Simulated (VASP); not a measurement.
# A point defect in a supercell of SnPHO3

Wanted: what a point defect costs in SnPHO3 and how the lattice relaxes round it. The start is a cell from a database of measured crystal structures.

Calculated with VASP 6.6.1; PBE; plane waves and PAW (Sn, P, O, H), in the first sound run; inputs show where later runs differ.

### 1. The host crystal

Symmetry: Cc, No. 9, monoclinic system. The conventional cell has a = 7.076 Å, b = 12.347 Å, c = 4.682 Å, α = 90.00°, β = 120.93°, γ = 90.00°. Nearest to Sn lie 3 O at 2.12 to 2.19 Å. Nearest to P lie 1 H at 1.24 Å and 3 O at 1.52 to 1.53 Å. Nearest to O lie 1 P at 1.52 Å and 1 Sn at 2.15 Å. Nearest to O lie 1 P at 1.53 Å and 1 H at 2.11 Å and 1 Sn at 2.12 Å. Nearest to O lie 1 P at 1.52 Å and 1 Sn at 2.19 Å. Nearest to H lie 1 P at 1.24 Å. Farther neighbours and most contacts between anions are not listed.

### 2. The host at zero pressure

The later steps need the crystal at this functional's own lattice; a raised cutoff keeps the stress reliable while the cell changes.

File INCAR:

```
SYSTEM = SnPHO3
PREC = Normal
ENCUT = 520
EDIFF = 1E-05
NELM = 120
ISMEAR = 0
SIGMA = 0.05
LREAL = Auto
ALGO = Fast
GGA = PE
NBANDS = 40
LORBIT = 11
LWAVE = .FALSE.
LCHARG = .FALSE.
KPAR = 4
IBRION = 2
NSW = 40
ISIF = 3
EDIFFG = -0.03
POTIM = 0.4
```

File POSCAR:

```
SnPHO3
1.0
    3.5378500000     -6.1734000000      0.0000000000
    3.5378500000      6.1734000000      0.0000000000
   -2.4064519505      0.0000000000      4.0161146174
Sn P O H
2 2 6 2
Direct
    0.9731620000      0.2439180000      0.5717300000
    0.2439180000      0.9731620000      0.0717300000
    0.3572400000      0.6355600000      0.3922000000
    0.6355600000      0.3572400000      0.8922000000
    0.2049000000      0.5913000000      0.5791000000
    0.5913000000      0.2049000000      0.0791000000
    0.4179000000      0.8547000000      0.3269000000
    0.8547000000      0.4179000000      0.8269000000
    0.2457000000      0.4043000000      0.0828000000
    0.4043000000      0.2457000000      0.5828000000
    0.5669000000      0.7237000000      0.5904000000
    0.7237000000      0.5669000000      0.0904000000
```

File KPOINTS:

```
Automatic mesh
0
Gamma
3 3 4
0 0 0
```

Potentials, in the order of the species: Sn, P, O and H (PBE family, release 64).

The run is started by

```sh
$ mpirun -np 4 vasp_std
```

The program printed:

```text
[banner, memory and clock lines left out]
running    4 mpi-ranks, on    1 nodes
[...]
LDA part: xc-table for (Slater+PW92), standard interpolation
 POSCAR, INCAR and KPOINTS ok, starting setup
[...]
entering main loop
       N       E                     dE             d eps       ncg     rms          rms(c)
DAV:   1     0.349947151035E+03    0.34995E+03   -0.27096E+04  1120   0.124E+03
DAV:   2    -0.506041784241E+02   -0.40055E+03   -0.38708E+03  1400   0.276E+02
DAV:   3    -0.820465990064E+02   -0.31442E+02   -0.31205E+02  1344   0.833E+01
DAV:   4    -0.825470758539E+02   -0.50048E+00   -0.49912E+00  1472   0.110E+01
[...]
RMM:  12    -0.722620361865E+02   -0.43558E-04   -0.19185E-03  1121   0.205E-01    0.368E-02
RMM:  13    -0.722620415968E+02   -0.54103E-05   -0.28455E-04  1206   0.747E-02    0.206E-02
RMM:  14    -0.722620427720E+02   -0.11752E-05   -0.64247E-05  1044   0.363E-02
   1 F= -.72262043E+02 E0= -.72262043E+02  d E =-.722620E+02
[... from here on, the cycles between the ionic steps are left out ...]
   2 F= -.71629338E+02 E0= -.71629338E+02  d E =0.632705E+00
   4 F= -.73159069E+02 E0= -.73159069E+02  d E =-.897026E+00
   7 F= -.73244938E+02 E0= -.73244938E+02  d E =-.854849E-01
  10 F= -.73322799E+02 E0= -.73322799E+02  d E =-.330088E-02
  13 F= -.73334772E+02 E0= -.73334772E+02  d E =-.696719E-02
  16 F= -.73341094E+02 E0= -.73341094E+02  d E =-.252992E-02
  19 F= -.73345956E+02 E0= -.73345956E+02  d E =-.378166E-02
  22 F= -.73353911E+02 E0= -.73353911E+02  d E =-.300129E-02
  25 F= -.73359023E+02 E0= -.73359023E+02  d E =-.447827E-02
  28 F= -.73360791E+02 E0= -.73360791E+02  d E =-.131266E-02
  31 F= -.73365033E+02 E0= -.73365033E+02  d E =-.153516E-02
  34 F= -.73370128E+02 E0= -.73370128E+02  d E =-.310268E-02
  37 F= -.73372420E+02 E0= -.73372420E+02  d E =-.661001E-03
  39 F= -.73372728E+02 E0= -.73372728E+02  d E =-.280536E-03
  40 F= -.73372778E+02 E0= -.73372778E+02  d E =-.330059E-03
[...]
```

Elapsed: 10 min, on 4 MPI ranks of AMD EPYC 7R43, shared host; peak memory 0.9 GiB.

Lines that name or quote the potential files are left out of all logs, and their timing lines are given in words.

Parts of OUTCAR (step 2):

```text
 k-point     1 :       0.0000    0.0000    0.0000
  band No.  band energies     occupation
    ...
     24      -0.9389      2.00000
     25      -0.6659      2.00000
     26      -0.5220      2.00000
     27       0.1844      2.00000
     28       0.9027      2.00000
     29       4.8417      0.00000
     30       5.7527      0.00000
     31       6.1436      0.00000
     32       6.2365      0.00000
     33       6.4506      0.00000
    ...

  Total       -0.0736833     -0.0299138      0.0426612      0.0000000      0.0000000      0.0523105
  in kB       -0.6093520     -0.2473838      0.3528031      0.0000000      0.0000000      0.4326021
  external PRESSURE =      -0.1679775 kB  Pullay stress =       0.0000000 kB

 POSITION                                       TOTAL-FORCE (eV/Angst)
 -----------------------------------------------------------------------------------
      3.05410     -4.61255      2.49849         0.010633     -0.014241     -0.018170
      4.25920      4.61255      0.42233         0.010633      0.014241     -0.018170
      2.64573      1.80260      1.64127        -0.021504     -0.022460      0.005293
      1.44064     -1.80260      3.71743        -0.021504      0.022460      0.005293
      1.50150      2.51227      2.41490         0.049460     -0.021014     -0.016247
      2.70659     -2.51227      0.33874         0.049460      0.021014     -0.016247
      3.84277      2.74159      1.41012        -0.026876     -0.021284     -0.000531
      2.63768     -2.74159      3.48628        -0.026876      0.021284     -0.000531
      2.14351      1.08141      0.37080        -0.007412      0.032287      0.031632
      0.93842     -1.08141      2.44696        -0.007412     -0.032287      0.031632
      3.15636      0.78879      2.47822        -0.004302      0.000132     -0.001976
      4.36146     -0.78879      0.40206        -0.004302     -0.000132     -0.001976
 -----------------------------------------------------------------------------------
    total drift:                               -0.000130      0.000000      0.029966

  FREE ENERGIE OF THE ION-ELECTRON SYSTEM (eV)
  ---------------------------------------------------
  free  energy   TOTEN  =       -73.3727776151 eV

  energy  without entropy=      -73.3727776151  energy(sigma->0) =      -73.37277762

[... 19 further parts left out ...]
[key lines of the parts left out:]
E-fermi :   1.2050
```

CONTCAR:

```
SnPHO3
   1.00000000000000
     3.6135040562033089   -6.4139099807483708    0.0408268183778199
     3.6135040562033089    6.4139099807483708    0.0408268183778199
    -2.4101843645441261    0.0000000000000000    4.1523213968488983
  Sn              P               O               H
     2     2     6     2
Direct
     0.9787773308958708    0.2596300755944833    0.5895339794977686
     0.2596300755944833    0.9787773308958708    0.0895339794977685
     0.3541419035167611    0.6351880651479720    0.3855389373052415
     0.6351880651479720    0.3541419035167611    0.8855389373052419
     0.2032539580439901    0.5949447056341539    0.5737302282658854
     0.5949447056341539    0.2032539580439901    0.0737302282658852
     0.4270542218666538    0.8544982469208938    0.3269973954556202
     0.8544982469208937    0.4270542218666538    0.8269973954556202
     0.2399497999851496    0.4085543287715598    0.0829222042393608
     0.4085543287715598    0.2399497999851496    0.5829222042393608
     0.5701528911448795    0.6931344724776296    0.5844072552361287
     0.6931344724776296    0.5701528911448795    0.0844072552361286
```

Relaxation path (22 of 40):

```
step  energy less that of the first step (eV)  largest force (eV/Å)  pressure (GPa)  volume (Å³)
   1                                   0.0000                5.6931            9.30       175.43
   3                                  -0.8939                1.6487            2.30       181.94
   5                                  -0.8974                1.3684            2.69       181.49
   7                                  -0.9829                0.6453           -0.49       184.66
   8                                  -1.0453                0.3132           -0.21       185.51
  10                                  -1.0608                0.6404            0.27       186.22
  12                                  -1.0726                0.1632            0.08       186.40
  14                                  -1.0763                0.1944            0.13       186.69
  16                                  -1.0791                0.1104            0.27       187.02
  18                                  -1.0822                0.0918            0.22       187.94
  20                                  -1.0857                0.0963           -0.25       189.62
  21                                  -1.0889                0.1788           -0.36       190.78
  23                                  -1.0925                0.1183            0.02       190.94
  25                                  -1.0970                0.1300            0.31       191.20
  27                                  -1.0974                0.1729            0.45       191.32
  29                                  -1.1011                0.1286            0.14       192.18
  31                                  -1.1030                0.1166            0.01       192.70
  33                                  -1.1070                0.1088           -0.14       193.51
  34                                  -1.1081                0.1121           -0.21       193.82
  36                                  -1.1097                0.0916            0.00       193.67
  38                                  -1.1104                0.0491            0.07       193.60
  40                                  -1.1107                0.0561           -0.02       193.74
```

```
     cell as run  before   after   change
           a (Å)   7.115   7.362   +3.5 %
           b (Å)   7.115   7.362   +3.5 %
           c (Å)   4.682   4.801   +2.5 %
           α (°)  104.81  103.98   -0.8 %
           β (°)  104.81  103.98   -0.8 %
           γ (°)  120.37  121.20   +0.7 %
volume (Å³/atom)   14.62   16.14  +10.4 %
```

The atoms that moved most (Å, as changes of fractional coordinates times the final cell):

| atom | dx | dy | dz | length |
| --- | --- | --- | --- | --- |
| H12 | -0.084 | 0.217 | -0.026 | 0.234 |
| H11 | -0.084 | -0.217 | -0.026 | 0.234 |
| Sn1 | 0.034 | 0.065 | 0.075 | 0.105 |
| Sn2 | 0.034 | -0.065 | 0.075 | 0.105 |
| O8 | 0.032 | 0.060 | 0.001 | 0.068 |
| O7 | 0.032 | -0.060 | 0.001 | 0.068 |
| O10 | -0.006 | -0.064 | 0.000 | 0.064 |
| O9 | -0.006 | 0.064 | 0.000 | 0.064 |

The relaxed structure:

```cif
data_structure
_symmetry_space_group_name_H-M 'P 1'
_symmetry_Int_Tables_number 1
_cell_length_a 7.3619
_cell_length_b 7.3619
_cell_length_c 4.8011
_cell_angle_alpha 103.981
_cell_angle_beta 103.981
_cell_angle_gamma 121.204
_cell_volume 193.74
loop_
_atom_site_label
_atom_site_type_symbol
_atom_site_fract_x
_atom_site_fract_y
_atom_site_fract_z
_atom_site_occupancy
Sn1 Sn 0.97878 0.25963 0.58953 1
Sn2 Sn 0.25963 0.97878 0.08953 1
P3 P 0.35414 0.63519 0.38554 1
P4 P 0.63519 0.35414 0.88554 1
O5 O 0.20325 0.59494 0.57373 1
O6 O 0.59494 0.20325 0.07373 1
O7 O 0.42705 0.85450 0.32700 1
O8 O 0.85450 0.42705 0.82700 1
O9 O 0.23995 0.40855 0.08292 1
O10 O 0.40855 0.23995 0.58292 1
H11 H 0.57015 0.69313 0.58441 1
H12 H 0.69313 0.57015 0.08441 1
```

The run used up its steps with a largest force of 0.06 eV/Å at its last finished step, so it is continued.

### 3. Going on with the relaxation

The relaxation goes on from where it stopped.

INCAR, as its differences from that of step 2:

```diff
@@ -15,3 +15,3 @@
 KPAR = 4
-IBRION = 2
+IBRION = 1
 NSW = 40
@@ -19,2 +19,2 @@
 EDIFFG = -0.03
-POTIM = 0.4
+POTIM = 0.3
```

File POSCAR:

```
SnPHO3
1.0
    3.6135040562     -6.4139099807      0.0408268184
    3.6135040562      6.4139099807      0.0408268184
   -2.4101843645      0.0000000000      4.1523213968
Sn P O H
2 2 6 2
Direct
    0.9787773309      0.2596300756      0.5895339795
    0.2596300756      0.9787773309      0.0895339795
    0.3541419035      0.6351880651      0.3855389373
    0.6351880651      0.3541419035      0.8855389373
    0.2032539580      0.5949447056      0.5737302283
    0.5949447056      0.2032539580      0.0737302283
    0.4270542219      0.8544982469      0.3269973955
    0.8544982469      0.4270542219      0.8269973955
    0.2399498000      0.4085543288      0.0829222042
    0.4085543288      0.2399498000      0.5829222042
    0.5701528911      0.6931344725      0.5844072552
    0.6931344725      0.5701528911      0.0844072552
```

KPOINTS is that of step 2.

The run is started by

```sh
$ mpirun -np 4 vasp_std
```

The program printed:

```text
[... set-up lines as in an earlier step ...]
 entering main loop
       N       E                     dE             d eps       ncg     rms          rms(c)
DAV:   1     0.353810265628E+03    0.35381E+03   -0.26643E+04  1120   0.123E+03
DAV:   2    -0.478121667904E+02   -0.40162E+03   -0.38724E+03  1408   0.271E+02
DAV:   3    -0.827814187788E+02   -0.34969E+02   -0.34670E+02  1344   0.866E+01
DAV:   4    -0.834073761907E+02   -0.62596E+00   -0.62403E+00  1480   0.120E+01
DAV:   5    -0.834171860679E+02   -0.98099E-02   -0.98032E-02  1408   0.148E+00    0.290E+01
RMM:   6    -0.734258861894E+02    0.99913E+01   -0.34670E+01  1120   0.251E+01    0.128E+01
RMM:   7    -0.734738970813E+02   -0.48011E-01   -0.34884E+00  1130   0.712E+00    0.611E+00
RMM:   8    -0.733808379624E+02    0.93059E-01   -0.53601E-01  1124   0.375E+00    0.892E-01
RMM:   9    -0.733906931395E+02   -0.98552E-02   -0.14135E-01  1200   0.141E+00    0.381E-01
RMM:  10    -0.733955607800E+02   -0.48676E-02   -0.35248E-02  1175   0.721E-01    0.235E-01
RMM:  11    -0.733957033013E+02   -0.14252E-03   -0.58123E-03  1179   0.336E-01    0.916E-02
RMM:  12    -0.733957460350E+02   -0.42734E-04   -0.17311E-03  1128   0.189E-01    0.284E-02
RMM:  13    -0.733958134517E+02   -0.67417E-04   -0.44210E-04  1263   0.856E-02    0.206E-02
RMM:  14    -0.733958150244E+02   -0.15728E-05   -0.76672E-05  1045   0.369E-02
   1 F= -.73395815E+02 E0= -.73395815E+02  d E =-.733958E+02
 BRION: g(F)=  0.651E-03 g(S)=  0.198E-03
 bond charge predicted
       N       E                     dE             d eps       ncg     rms          rms(c)
DAV:   1    -0.733965715657E+02   -0.75811E-03   -0.87393E-02  1424   0.166E+00    0.233E-01
RMM:   2    -0.733962567586E+02    0.31481E-03   -0.35890E-03  1120   0.302E-01    0.571E-02
RMM:   3    -0.733962284234E+02    0.28335E-04   -0.37117E-04  1124   0.101E-01    0.271E-02
RMM:   4    -0.733962188668E+02    0.95567E-05   -0.95045E-05  1120   0.459E-02
   2 F= -.73396219E+02 E0= -.73396219E+02  d E =-.403842E-03
 BRION: g(F)=  0.414E-03 g(S)=  0.174E-03 retain N=  1 mean eig= 0.63
 eig:   0.631
 bond charge predicted
       N       E                     dE             d eps       ncg     rms          rms(c)
DAV:   1    -0.733964809905E+02   -0.25257E-03   -0.14084E-02  1304   0.675E-01    0.113E-01
RMM:   2    -0.733964095254E+02    0.71465E-04   -0.67237E-04  1120   0.134E-01    0.392E-02
RMM:   3    -0.733964034987E+02    0.60266E-05   -0.88807E-05  1119   0.498E-02
   3 F= -.73396403E+02 E0= -.73396403E+02  d E =-.184632E-03
 BRION: g(F)=  0.150E-03 g(S)=  0.628E-04 retain N=  2 mean eig= 1.12
 eig:   1.116  1.116
 reached required accuracy - stopping structural energy minimisation
```

It took 52 s on 4 MPI ranks; peak memory 0.93 GiB.

OUTCAR, selected parts (step 3):

```text
  LATTYP: Found a base centered monoclinic cell.
 ALAT       =     7.2274693755
 B/A-ratio  =     1.7748701925
 C/A-ratio  =     0.6642879582
 COS(beta)  =    -0.4922015103

 Found     14 irreducible k-points:

   dimension x,y,z NGX =    42 NGY =   42 NGZ =   28
   dimension x,y,z NGXF=    84 NGYF=   84 NGZF=   56

   ENCUT  =  520.0 eV  38.22 Ry    6.18 a.u.  13.69 13.69  8.93*2*pi/ulx,y,z

   NELECT =      56.0000    total number of electrons

 E-fermi :   1.0939

 k-point     1 :       0.0000    0.0000    0.0000
  band No.  band energies     occupation
    ...
     24      -0.9409      2.00000
     25      -0.6730      2.00000
     26      -0.5259      2.00000
     27       0.1679      2.00000
     28       0.8816      2.00000
     29       4.8248      0.00000
     30       5.7318      0.00000
     31       6.1215      0.00000
     32       6.2120      0.00000
     33       6.4286      0.00000
    ...

 k-point     2 :       0.3333   -0.0000    0.0000
  band No.  band energies     occupation
    ...
     24      -0.8169      2.00000
     25      -0.7404      2.00000
     26      -0.5589      2.00000
     27       0.1698      2.00000
     28       0.7417      2.00000
     29       5.0898      0.00000
     30       5.5983      0.00000
     31       5.9030      0.00000
     32       6.3026      0.00000
     33       6.6639      0.00000
    ...

  Total        0.0510540      0.0185347      0.1139630      0.0000000      0.0000000      0.0710467
  in kB        0.4216112      0.1530622      0.9411217      0.0000000      0.0000000      0.5867132
  external PRESSURE =       0.5052650 kB  Pullay stress =       0.0000000 kB

  energy-cutoff  :      520.00
  volume of cell :      194.01
      direct lattice vectors                 reciprocal lattice vectors
     3.614715527 -6.415957116  0.042152355     0.137394277 -0.077930695  0.079681767
     3.614715527  6.415957116  0.042152355     0.137394277  0.077930695  0.079681767
    -2.409495730  0.000000000  4.154663405    -0.002787948  0.000000000  0.239076516

 POSITION                                       TOTAL-FORCE (eV/Angst)
 -----------------------------------------------------------------------------------
      3.05663     -4.61439      2.50099         0.023079      0.009536      0.007677
      4.26138      4.61439      0.42365         0.023079     -0.009536      0.007677
      2.64710      1.80213      1.64346        -0.023455     -0.009770     -0.002945
      1.44235     -1.80213      3.72079        -0.023455      0.009770     -0.002945
      1.50424      2.51254      2.41699         0.015092     -0.016340     -0.000809
      2.70899     -2.51254      0.33966         0.015092      0.016340     -0.000809
      3.84340      2.74165      1.41278         0.002902      0.001918     -0.005988
      2.63865     -2.74165      3.49011         0.002902     -0.001918     -0.005988
      2.14380      1.08303      0.37284        -0.013784      0.017627      0.010149
      0.93905     -1.08303      2.45017        -0.013784     -0.017627      0.010149
      3.15809      0.78911      2.48094        -0.003833     -0.004655     -0.008085
      4.36284     -0.78911      0.40361        -0.003833      0.004655     -0.008085
 -----------------------------------------------------------------------------------
    total drift:                               -0.033898     -0.000000      0.034955

  FREE ENERGIE OF THE ION-ELECTRON SYSTEM (eV)
  ---------------------------------------------------
  free  energy   TOTEN  =       -73.3964034987 eV

  energy  without entropy=      -73.3964034987  energy(sigma->0) =      -73.39640350

 reached required accuracy - stopping structural energy minimisation

 total charge
# of ion       s       p       d       tot
------------------------------------------
    1        1.586   0.975   0.214   2.775
    2        1.586   0.975   0.214   2.775
    3        0.932   1.501   0.000   2.434
    4        0.932   1.501   0.000   2.434
    5        1.571   3.552   0.000   5.123
    6        1.571   3.552   0.000   5.123
    7        1.568   3.576   0.000   5.144
    8        1.568   3.576   0.000   5.144
    9        1.571   3.558   0.000   5.129
   10        1.571   3.558   0.000   5.129
   11        0.602   0.023   0.000   0.625
   12        0.602   0.023   0.000   0.625
--------------------------------------------------
tot         15.660  26.369   0.429  42.458

[... 4 parts as in an earlier step ...]

[... 6 further parts left out ...]
```

The gap is read on the k-mesh alone, so it is an upper bound where the band edges lie off the mesh. The data set Sn keeps the semicore shell frozen, which is cheaper and a little less accurate. The run keeps the 2 symmetry operations of its start, so it cannot find a distortion of lower symmetry.

Little changed from the start: no atom moved by 0.005 Å and no cell edge by 0.1 %.

A gap read on the k-mesh alone can miss the band edges.

Numbers from this step:

```yaml
electronic_cycles: 21
electrons: 56
free_energy_toten: -73.3964 eV
fermi_energy: 1.094 eV
labelled_metallic_from_the_levels_on_this_mesh: no
gap_on_the_k_mesh: 3.845 eV
least_direct_gap_on_the_k_mesh: 3.943 eV
```

The run ended after 3 ionic steps, 0.001 eV below its first step, once forces and stress met EDIFFG = -0.03.

[end of part 1 of 6]

[Lines on the potential files, build, host, timing and source positions are cut from VASP's logs without a mark.]

[Logs are printed without paths, hosts, clocks, repeated set-up lines and the standing remarks that a program may print on its own settings, such as how far it seeks lower states.]

[Hosts, paths, dates, database ids (printed as entryN), source tags and the programs' standing remarks are cut or masked in the printed files.]

[In band tables of VASP the shares of atoms and orbitals are scaled to a sum of 1 inside the atoms' spheres.]

[Runs that stopped without an error message from VASP are left out.]
